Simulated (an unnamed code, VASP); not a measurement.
# NaF (Villiaumite) in two plane-wave programs

Wanted: the spread between two codes on one cell, functional and k mesh. The cell is taken from a series of runs on this material, whose earlier steps may have relaxed, scaled, displaced or heated it; both programs get it as it stands.

Program: the unnamed code. Level of theory: plane waves, with VASP 6.6.1 beside it; LDA. Results are calculated unless marked as measured.

**1. The starting structure**

The structure is cubic, space group Fm-3m (No. 225). Conventional cell: a = 4.620 Å, b = 4.620 Å, c = 4.620 Å, α = 90.00°, β = 90.00°, γ = 90.00°. Nearest to Na lie 6 F at 2.31 Å. Nearest to F lie 6 Na at 2.31 Å. Farther neighbours and most contacts between anions are not listed.

**2. The unnamed code: single point, LDA**

The unnamed code runs on its default PAW (the set named soft_2) files.

A single point takes one fixed geometry, so differences don't come from the geometry; what else differs is listed under the comparison.

File input.yaml:

```yaml
crystal:
  lattice:
    - [0.0, 2.31, 2.31]
    - [2.31, 0.0, 2.31]
    - [2.31, 2.31, 0.0]
  atoms:
    - { symbol: Na, position: [0.0, 0.0, 0.0] }
    - { symbol: F, position: [0.5, 0.5, 0.5] }
kpoints:
  mp_grid: { grid: [8, 8, 8] }
  band_path:
    path:
      - [[0.0, 0.0, 0.0], [0.5, 0.0, 0.5], [0.5, 0.25, 0.75], [0.375, 0.375, 0.75], [0.0, 0.0, 0.0], [0.5, 0.5, 0.5], [0.625, 0.25, 0.625], [0.5, 0.25, 0.75], [0.5, 0.5, 0.5], [0.375, 0.375, 0.75]]
      - [[0.625, 0.25, 0.625], [0.5, 0.0, 0.5]]
    npoints: 6
scf:
  occupations: { method: fixed }
  n_extra_bands: 6
hamiltonian:
  xc: lda
  pseudopotentials: { kind: paw }
output:
  optics:
    e_range: [0, 14]
    de: 0.025
    sigma: 0.1
    nscf_kmesh: { grid: [12, 12, 12] }
    kdotp_interpolation: "on"
    bands: { spectra_wanted_up_to: 14 }
  write_bands: true
```

The run is started by

```
dft run input.yaml --threads 4 --pin off --max-ram 8192MiB --backend cpu --events-out ev --progress --plain --runs-dir out
```

Numbers of over 12 decimals in the logs are rounded to 6 here.

The log of the run:

```text
scf.n_extra_bands = 6 over 8 filled bands (N_el = 16.0): the run solves 14 bands
Engine: dft, aarch64-unknown-linux-gnu
Pseudopotentials: kind: paw
Pseudopotential: Na, paw, valence charge 9, recommended cutoff 420 eV (normal), Na.paw
Pseudopotential: F, paw, valence charge 7, recommended cutoff 420 eV (normal), F.paw
Functional definition: SPW92
  exchange = slater_x
  correlation = pw_c
Crystal: 2 atoms, lattice volume = 24.653 Å³
Basis set: ecut = 420 eV, 531 PW (Γ)
Bands: 14, of which v1, the nominal top of the filled ones, is band 8 counted from 1 (7 counted from 0)
Symmetry: 48 space group operations
Space group: Fm-3m (ITA 225), of the structure as read, at distance tolerance 2.9e-5 Å
k-points: 29 of 512
Non-local potential: Na, projectors of the file, l = 0: 3, l = 1: 2, l = 2: 1
Non-local potential: F, projectors of the file, l = 0: 2, l = 1: 2, l = 2: 1
PAW form: soft (Blöchl's): semilocal exchange-correlation on the pseudo side does not see the compensation charge
PAW frozen core: Na, regenerated for the run's functional, and the local potential with it (the file was generated under x = pbe(κ = 0.804, μ = 0.219515), c = pbe(β = 0.066725))
PAW frozen core: F, regenerated for the run's functional, and the local potential with it (the file was generated under x = pbe(κ = 0.804, μ = 0.219515), c = pbe(β = 0.066725))
PAW one-centre angular grid: Na, 110 points (default); XC on 64 Gauss nodes
PAW one-centre angular grid: F, 110 points (default); XC on 64 Gauss nodes
Initial density: superposition of atomic densities (neutral atoms: chi_scale 0, normalization atom), corrected by the library's trained network
Initial wavefunctions: pseudopotential atomic-orbital guess
Functional: x = slater, c = lda
SCF iter   1: F=—  HF=-2263.091040 eV  |F-HF|=—  |Δ(HF+E_count)|=         —  Δρ=1.91e-2  dr2=6.24e-2  ethr=1.77e-3  ⟨swp⟩=4.5  Hψ=1869  notcnv=0  defer=107
preconditioner: auto → none  [insulator: Δε(μ)=5.747 eV  Ē_g=28.230 eV  n_scr=8 (ndim 8)  ℏωp=28.0 eV  f_vac=0.108  ε∞_Penn≈2.0]
SCF iter   2: F=—  HF=-2263.071902 eV  |F-HF|=—  |Δ(HF+E_count)|=   1.91e-2  Δρ=1.00e-2  dr2=1.16e-2  ethr=3.90e-4  ⟨swp⟩=2.1  Hψ=794  notcnv=0  defer=114
SCF iter   3: F=—  HF=-2263.068205 eV  |F-HF|=—  |Δ(HF+E_count)|=   3.70e-3  Δρ=1.42e-3  dr2=3.70e-4  ethr=7.24e-5  ⟨swp⟩=2.0  Hψ=504  notcnv=0  defer=113
SCF iter   4: F=—  HF=-2263.068061 eV  |F-HF|=—  |Δ(HF+E_count)|=   1.43e-4  Δρ=4.56e-4  dr2=1.64e-5  ethr=2.31e-6  ⟨swp⟩=2.0  Hψ=589  notcnv=0  defer=91
SCF iter   5: F=—  HF=-2263.068052 eV  |F-HF|=—  |Δ(HF+E_count)|=   9.13e-6  Δρ=4.04e-5  dr2=3.00e-7  ethr=1.03e-7  ⟨swp⟩=2.0  Hψ=455  notcnv=0  defer=44
SCF iter   6: F=—  HF=-2263.068052 eV  |F-HF|=—  |Δ(HF+E_count)|=   5.42e-8  Δρ=4.71e-6  dr2=3.60e-9  ethr=1.87e-9  ⟨swp⟩=2.1  Hψ=440  notcnv=0  defer=43
SCF iter   7: F=—  HF=-2263.068052 eV  |F-HF|=—  |Δ(HF+E_count)|=  7.88e-10  Δρ=3.60e-7  dr2=1.64e-11  ethr=2.25e-11  ⟨swp⟩=2.1  Hψ=443  notcnv=0  defer=43
SCF iter   8: F=-2263.068052 eV  HF=-2263.068052 eV  |F-HF|=4.55e-13  |Δ(HF+E_count)|=  9.55e-12  Δρ=1.75e-8  dr2=1.78e-14  ethr=1.00e-12  ⟨swp⟩=6.3  Hψ=1345  notcnv=0
SCF 1 converged in 8 iterations: F = -2263.068052 eV  dr2 = 1.78e-14
  greatest PAW one-centre occupation: 0.999 electrons in one spin orbital (limit 2), on the Na atom at site 0 (counted from 0), in its partial waves of l = 0
NSCF: frozen V_eff on 62 k-points
NSCF: frozen V_eff on 72 k-points
[...]
output.optics: what the bands over the 16 summed would add to eps1, eps2 and the energy-loss function is held between a lower and an upper bound (7 Lanczos steps). eps1, eps2 and their loss function (loss_summed_bands) are given on every row as the summed bands alone make them. Along an axis, on a row where the two bounds hold the loss function to about 1 % of the greater of itself and 0.5 % of |1/eps|, its cell (loss_completed) is given, with the completed eps1 and eps2 that it is formed of (a cell that is left empty reads nan in the table and null in the record). The two bounds hold it so along every axis on all 561 rows up to 14.000 eV. [rest of the remark cut]
SCF converged after 8 iterations
Free energy (F): -2263.068052 eV
Harris-Foulkes:  -2263.068052 eV  (|F-HF|=4.55e-13)
Internal energy: -2263.068052 eV  (E = F + TS)
E sigma→0 (E₀):  -2263.068052 eV
Fermi energy:    0.640905 eV
--- Per-component energies (eV) ---
  E_band       = -236.239513
  E_kinetic    = 327.017802
  E_local      = -1684.916523  (includes V_loc(G=0)·N_el)
  E_nonlocal   = 192.454207
  E_hartree    = 594.067976
  E_xc         = -117.046145
  E_vxc        = -151.795725  (∫ρ·V_xc dr)
  E_paw        = -432.064557  (= ΣΔE_a)
  E_vpaw       = -107.137190  (= ΣTr[D̂ρ^β])
  E_aug_tail   = 0.001968  (compensation charges beyond the density's cutoff)
  E_ewald      = -1142.836923
  E_core_change = 0.254142  (= ΣΔE_core)
  E_smearing   = -0.000000  (= −TS)
  E_closure    = 0.000000  (closes the sum)
  Σ components = -2263.068052   (vs F -2263.068052, Δ=0.00e0)
--- Band table (eV; the first three rows and the last of 29) ---
  k-point 0: bands = [... 4 lower, -18.1108, 0.6409, 0.6409, 0.6409, 6.6667, 19.2625, 19.2625, 19.2625, ... 2 higher]
  k-point 1: bands = [... 4 lower, -17.7837, 0.3271, 0.6019, 0.6019, 7.2233, 17.5136, 19.5050, 19.5050, ... 2 higher]
  k-point 2: bands = [... 4 lower, -17.4752, -0.3059, 0.5064, 0.5064, 8.5485, 15.4306, 20.0432, 20.0432, ... 2 higher]
  k-point 28: bands = [... 4 lower, -17.4919, -0.2769, -0.2769, 0.0409, 13.5135, 13.5135, 15.5845, 17.2837, ... 2 higher]
```

Run time: 2.9 s. Hardware: 4 threads of Arm Neoverse V2, shared host; peak memory 0.55 GiB.

Reading the cycles: dr2 is the Hartree energy of the density residual (eV), the measure of convergence; HF is the Harris–Foulkes estimate of the energy, which meets the free energy F at convergence.

**3. VASP: single point, LDA**

The same cell, functional (in two slightly different forms) and mesh now go to VASP, with its own data sets.

Lines of VASP's logs that name or quote its potential files are left out.

File INCAR:

```
ALGO = Normal
EDIFF = 1E-7
ENCUT = 520
GGA = CA
ISIF = 2
ISMEAR = 0
LASPH = T
LCHARG = F
LREAL = F
LWAVE = F
NBANDS = 14
NELM = 60
PREC = Accurate
SIGMA = 0.01
```

File POSCAR:

```
NaF
1.0
    0.0000000000      2.3100000000      2.3100000000
    2.3100000000      0.0000000000      2.3100000000
    2.3100000000      2.3100000000      0.0000000000
Na F
1 1
Direct
    0.0000000000      0.0000000000      0.0000000000
    0.5000000000      0.5000000000      0.5000000000
```

File KPOINTS:

```
k-points
0
Gamma
  8 8 8
```

Potentials, in the order of the species: Na_pv and F (LDA family, release 64).

The run is started by

```
mpirun -np 1 vasp_std > vasp.out
```

The log of the run:

```text
[banner, memory and clock lines left out]
POSCAR found type information on POSCAR NaF
 POSCAR found :  2 types and       2 ions
 LDA part: xc-table for (Slater(with rela. corr.)+CA(PZ))
 , standard interpolation
 POSCAR, INCAR and KPOINTS ok, starting setup
 FFT: planning ... GRIDC
 FFT: planning ... GRID_SOFT
 FFT: planning ... GRID
 WAVECAR not read
 entering main loop
N       E                     dE             d eps       ncg     rms          rms(c)
DAV:   1     0.106694692815E+03    0.10669E+03   -0.76431E+03   820   0.119E+03
DAV:   2    -0.467519834618E+01   -0.11137E+03   -0.10390E+03   908   0.346E+02
DAV:   3    -0.101191759137E+02   -0.54440E+01   -0.54175E+01  1004   0.678E+01
DAV:   4    -0.101589766587E+02   -0.39801E-01   -0.39799E-01   932   0.622E+00
DAV:   5    -0.101593409447E+02   -0.36429E-03   -0.36428E-03   980   0.600E-01    0.507E+00
DAV:   6    -0.935614237534E+01    0.80320E+00   -0.28065E+00   944   0.149E+01    0.181E+00
DAV:   7    -0.932661193357E+01    0.29530E-01   -0.35965E-02   848   0.198E+00    0.977E-01
DAV:   8    -0.931081343125E+01    0.15799E-01   -0.23290E-02   874   0.325E+00    0.145E-01
DAV:   9    -0.931088659062E+01   -0.73159E-04   -0.23347E-03  1010   0.447E-01    0.105E-01
DAV:  10    -0.931078005463E+01    0.10654E-03   -0.53932E-04   908   0.202E-01    0.616E-03
DAV:  11    -0.931077948784E+01    0.56680E-06   -0.14314E-05   926   0.837E-02    0.278E-03
DAV:  12    -0.931077941734E+01    0.70497E-07   -0.11010E-06   944   0.127E-02    0.907E-04
DAV:  13    -0.931077941976E+01   -0.24195E-08   -0.16190E-07   736   0.353E-03
   1 F= -.93107794E+01 E0= -.93107794E+01  d E =-.685604E-28
```

From OUTCAR (step 3):

```text
 ion  position               nearest neighbor table
   1  0.000  0.000  0.000-   2 2.31   2 2.31   2 2.31   2 2.31   2 2.31   2 2.31
   2  0.500  0.500  0.500-   1 2.31   1 2.31   1 2.31   1 2.31   1 2.31   1 2.31

----------------------------------------------------------------------------------------

  volume of cell :      24.6528

  direct lattice vectors                    reciprocal lattice vectors
     0.000000000  2.310000000  2.310000000    -0.216450216  0.216450216  0.216450216
     2.310000000  0.000000000  2.310000000     0.216450216 -0.216450216  0.216450216
     2.310000000  2.310000000  0.000000000     0.216450216  0.216450216 -0.216450216

 Following reciprocal coordinates:
            Coordinates               Weight
  0.000000  0.000000  0.000000      1.000000
  0.125000  0.000000  0.000000      8.000000
  0.250000  0.000000  0.000000      8.000000
  0.375000  0.000000  0.000000      8.000000
  0.500000  0.000000  0.000000      4.000000
  0.125000  0.125000  0.000000      6.000000
  0.250000  0.125000  0.000000     24.000000
  0.375000  0.125000  0.000000     24.000000
  0.500000  0.125000  0.000000     24.000000
 -0.375000  0.125000  0.000000     24.000000
 -0.250000  0.125000  0.000000     24.000000
 -0.125000  0.125000  0.000000     12.000000
  0.250000  0.250000  0.000000      6.000000
  0.375000  0.250000  0.000000     24.000000
  0.500000  0.250000  0.000000     24.000000
 -0.375000  0.250000  0.000000     24.000000
 -0.250000  0.250000  0.000000     12.000000
  0.375000  0.375000  0.000000      6.000000
  0.500000  0.375000  0.000000     24.000000
 -0.375000  0.375000  0.000000     12.000000
  0.500000  0.500000  0.000000      3.000000
  0.375000  0.250000  0.125000     24.000000
  0.500000  0.250000  0.125000     48.000000
 -0.375000  0.250000  0.125000     24.000000
 [... further k-points ...]
   k-points           NKPTS =     29   k-points in BZ     NKDIM =     29   number of bands    NBANDS=     14
   number of dos      NEDOS =    301   number of ions     NIONS =      2
   total plane-waves  NPLWV =  13824
[...]
k-point    11 :      -0.2500    0.1250    0.0000
  band No.  band energies     occupation
      1     -21.8568      2.00000
      2     -21.2382      2.00000
      3     -21.2123      2.00000
      4     -20.4799      2.00000
      5      -3.6298      2.00000
      6      -2.7759      2.00000
      7      -2.6555      2.00000
      8       6.2777      0.00000
      9      11.6363      0.00000
     10      15.8018      0.00000
     11      17.7690      0.00000
     12      18.8042      0.00000
     13      20.0960      0.00000
     14      22.8541      0.00000

 k-point    12 :      -0.1250    0.1250    0.0000
  band No.  band energies     occupation
      1     -21.7007      2.00000
      2     -21.2244      2.00000
      3     -21.2075      2.00000
      4     -20.6930      2.00000
      5      -3.1430      2.00000
      6      -2.6232      2.00000
      7      -2.5610      2.00000
      8       4.8881      0.00000
      9      13.1356      0.00000
     10      16.0941      0.00000
     11      16.9973      0.00000
     12      19.3622      0.00000
     13      20.6395      0.00000
     14      22.4075      0.00000

 k-point    13 :       0.2500    0.2500    0.0000
  band No.  band energies     occupation
      1     -21.6919      2.00000
      2     -21.2357      2.00000
      3     -21.2357      2.00000
      4     -20.6596      2.00000
      5      -3.4345      2.00000
      6      -2.6968      2.00000
      7      -2.6968      2.00000
      8       5.9865      0.00000
      9      12.1101      0.00000
     10      16.2972      0.00000
     11      16.5785      0.00000
     12      16.5785      0.00000
     13      22.7969      0.00000
     14      23.6238      0.00000

 [... further k-points ...]

------------------------ aborting loop because EDIFF is reached ----------------------------------------

  FORCE on cell =-STRESS in cart. coord.  units (eV):
  Direction    XX          YY          ZZ          XY          YZ          ZX
  --------------------------------------------------------------------------------------
  augment    64.65548    64.65548    64.65548    -0.00006    -0.00006    -0.00006
  -------------------------------------------------------------------------------------
  Total       -0.6172880     -0.6172880     -0.6172880     -0.0000000      0.0000000      0.0000000
  in kB      -40.1173743    -40.1173743    -40.1173743     -0.0000000      0.0000000      0.0000000
  external PRESSURE =     -40.1173743 kB  Pullay stress =       0.0000000 kB

 VOLUME and BASIS-vectors are now :
 -----------------------------------------------------------------------------
  energy-cutoff  :      520.00
  volume of cell :       24.65
      direct lattice vectors                 reciprocal lattice vectors
     0.000000000  2.310000000  2.310000000    -0.216450216  0.216450216  0.216450216
     2.310000000  0.000000000  2.310000000     0.216450216 -0.216450216  0.216450216
     2.310000000  2.310000000  0.000000000     0.216450216  0.216450216 -0.216450216

 POSITION                                       TOTAL-FORCE (eV/Angst)
 -----------------------------------------------------------------------------------
      0.00000      0.00000      0.00000         0.000000      0.000000      0.000000
      2.31000      2.31000      2.31000        -0.000000     -0.000000     -0.000000
 -----------------------------------------------------------------------------------
    total drift:                                0.000000     -0.000000      0.000000

  FREE ENERGIE OF THE ION-ELECTRON SYSTEM (eV)
  ---------------------------------------------------
  free  energy   TOTEN  =        -9.3107794198 eV

  energy  without entropy=       -9.3107794198  energy(sigma->0) =       -9.31077942

[... 11 further parts left out ...]
```

The run ends at a pressure of -4.01 GPa.

**4. Differences**

Known differences besides the potentials themselves: the two LDA forms differ slightly; fixed occupations in the unnamed code, narrow Gaussian smearing in VASP; the data sets hold 16 valence electrons in the unnamed code (on its default PAW (the set named soft_2) files) and 14 in VASP; the cutoff is 420 eV in the unnamed code and 520 eV in VASP; VASP's log shows a relativistic correction to its local exchange, the unnamed code's none. Total energies have different zeros and are not compared.

Compared:

```csv
quantity,unnamed code,VASP,difference
gap on the k mesh (eV),6.026,6.003,+0.022
```

A gap on the mesh is an upper bound, since the band edges may lie between its points.

**5. Outcome**

```yaml
difference_in_gap_on_the_k_mesh_single_point_lda: 0.022 eV
```

In words: The difference in gap on the k mesh is 0.022 eV (single point, LDA), within the 0.08 eV picked in this series as the mark of a large difference. The data sets hold unlike numbers of valence electrons (16 in the unnamed code and 14 in VASP), so part of the differences may come from the potentials. Such differences can come from data sets, numerical settings and the points named under the comparisons, not from the functional's error against experiment.

[Lines on the potential files, build, host, timing and source positions are cut from VASP's logs without a mark.]

[Logs are printed without paths, hosts, clocks, repeated set-up lines and the standing remarks that a program may print on its own settings, such as how far it seeks lower states.]

[Hosts, paths, dates, database ids (printed as entryN), source tags and the programs' standing remarks are cut or masked in the printed files.]

[VASP runs that did not converge can be left out without a line of their own.]
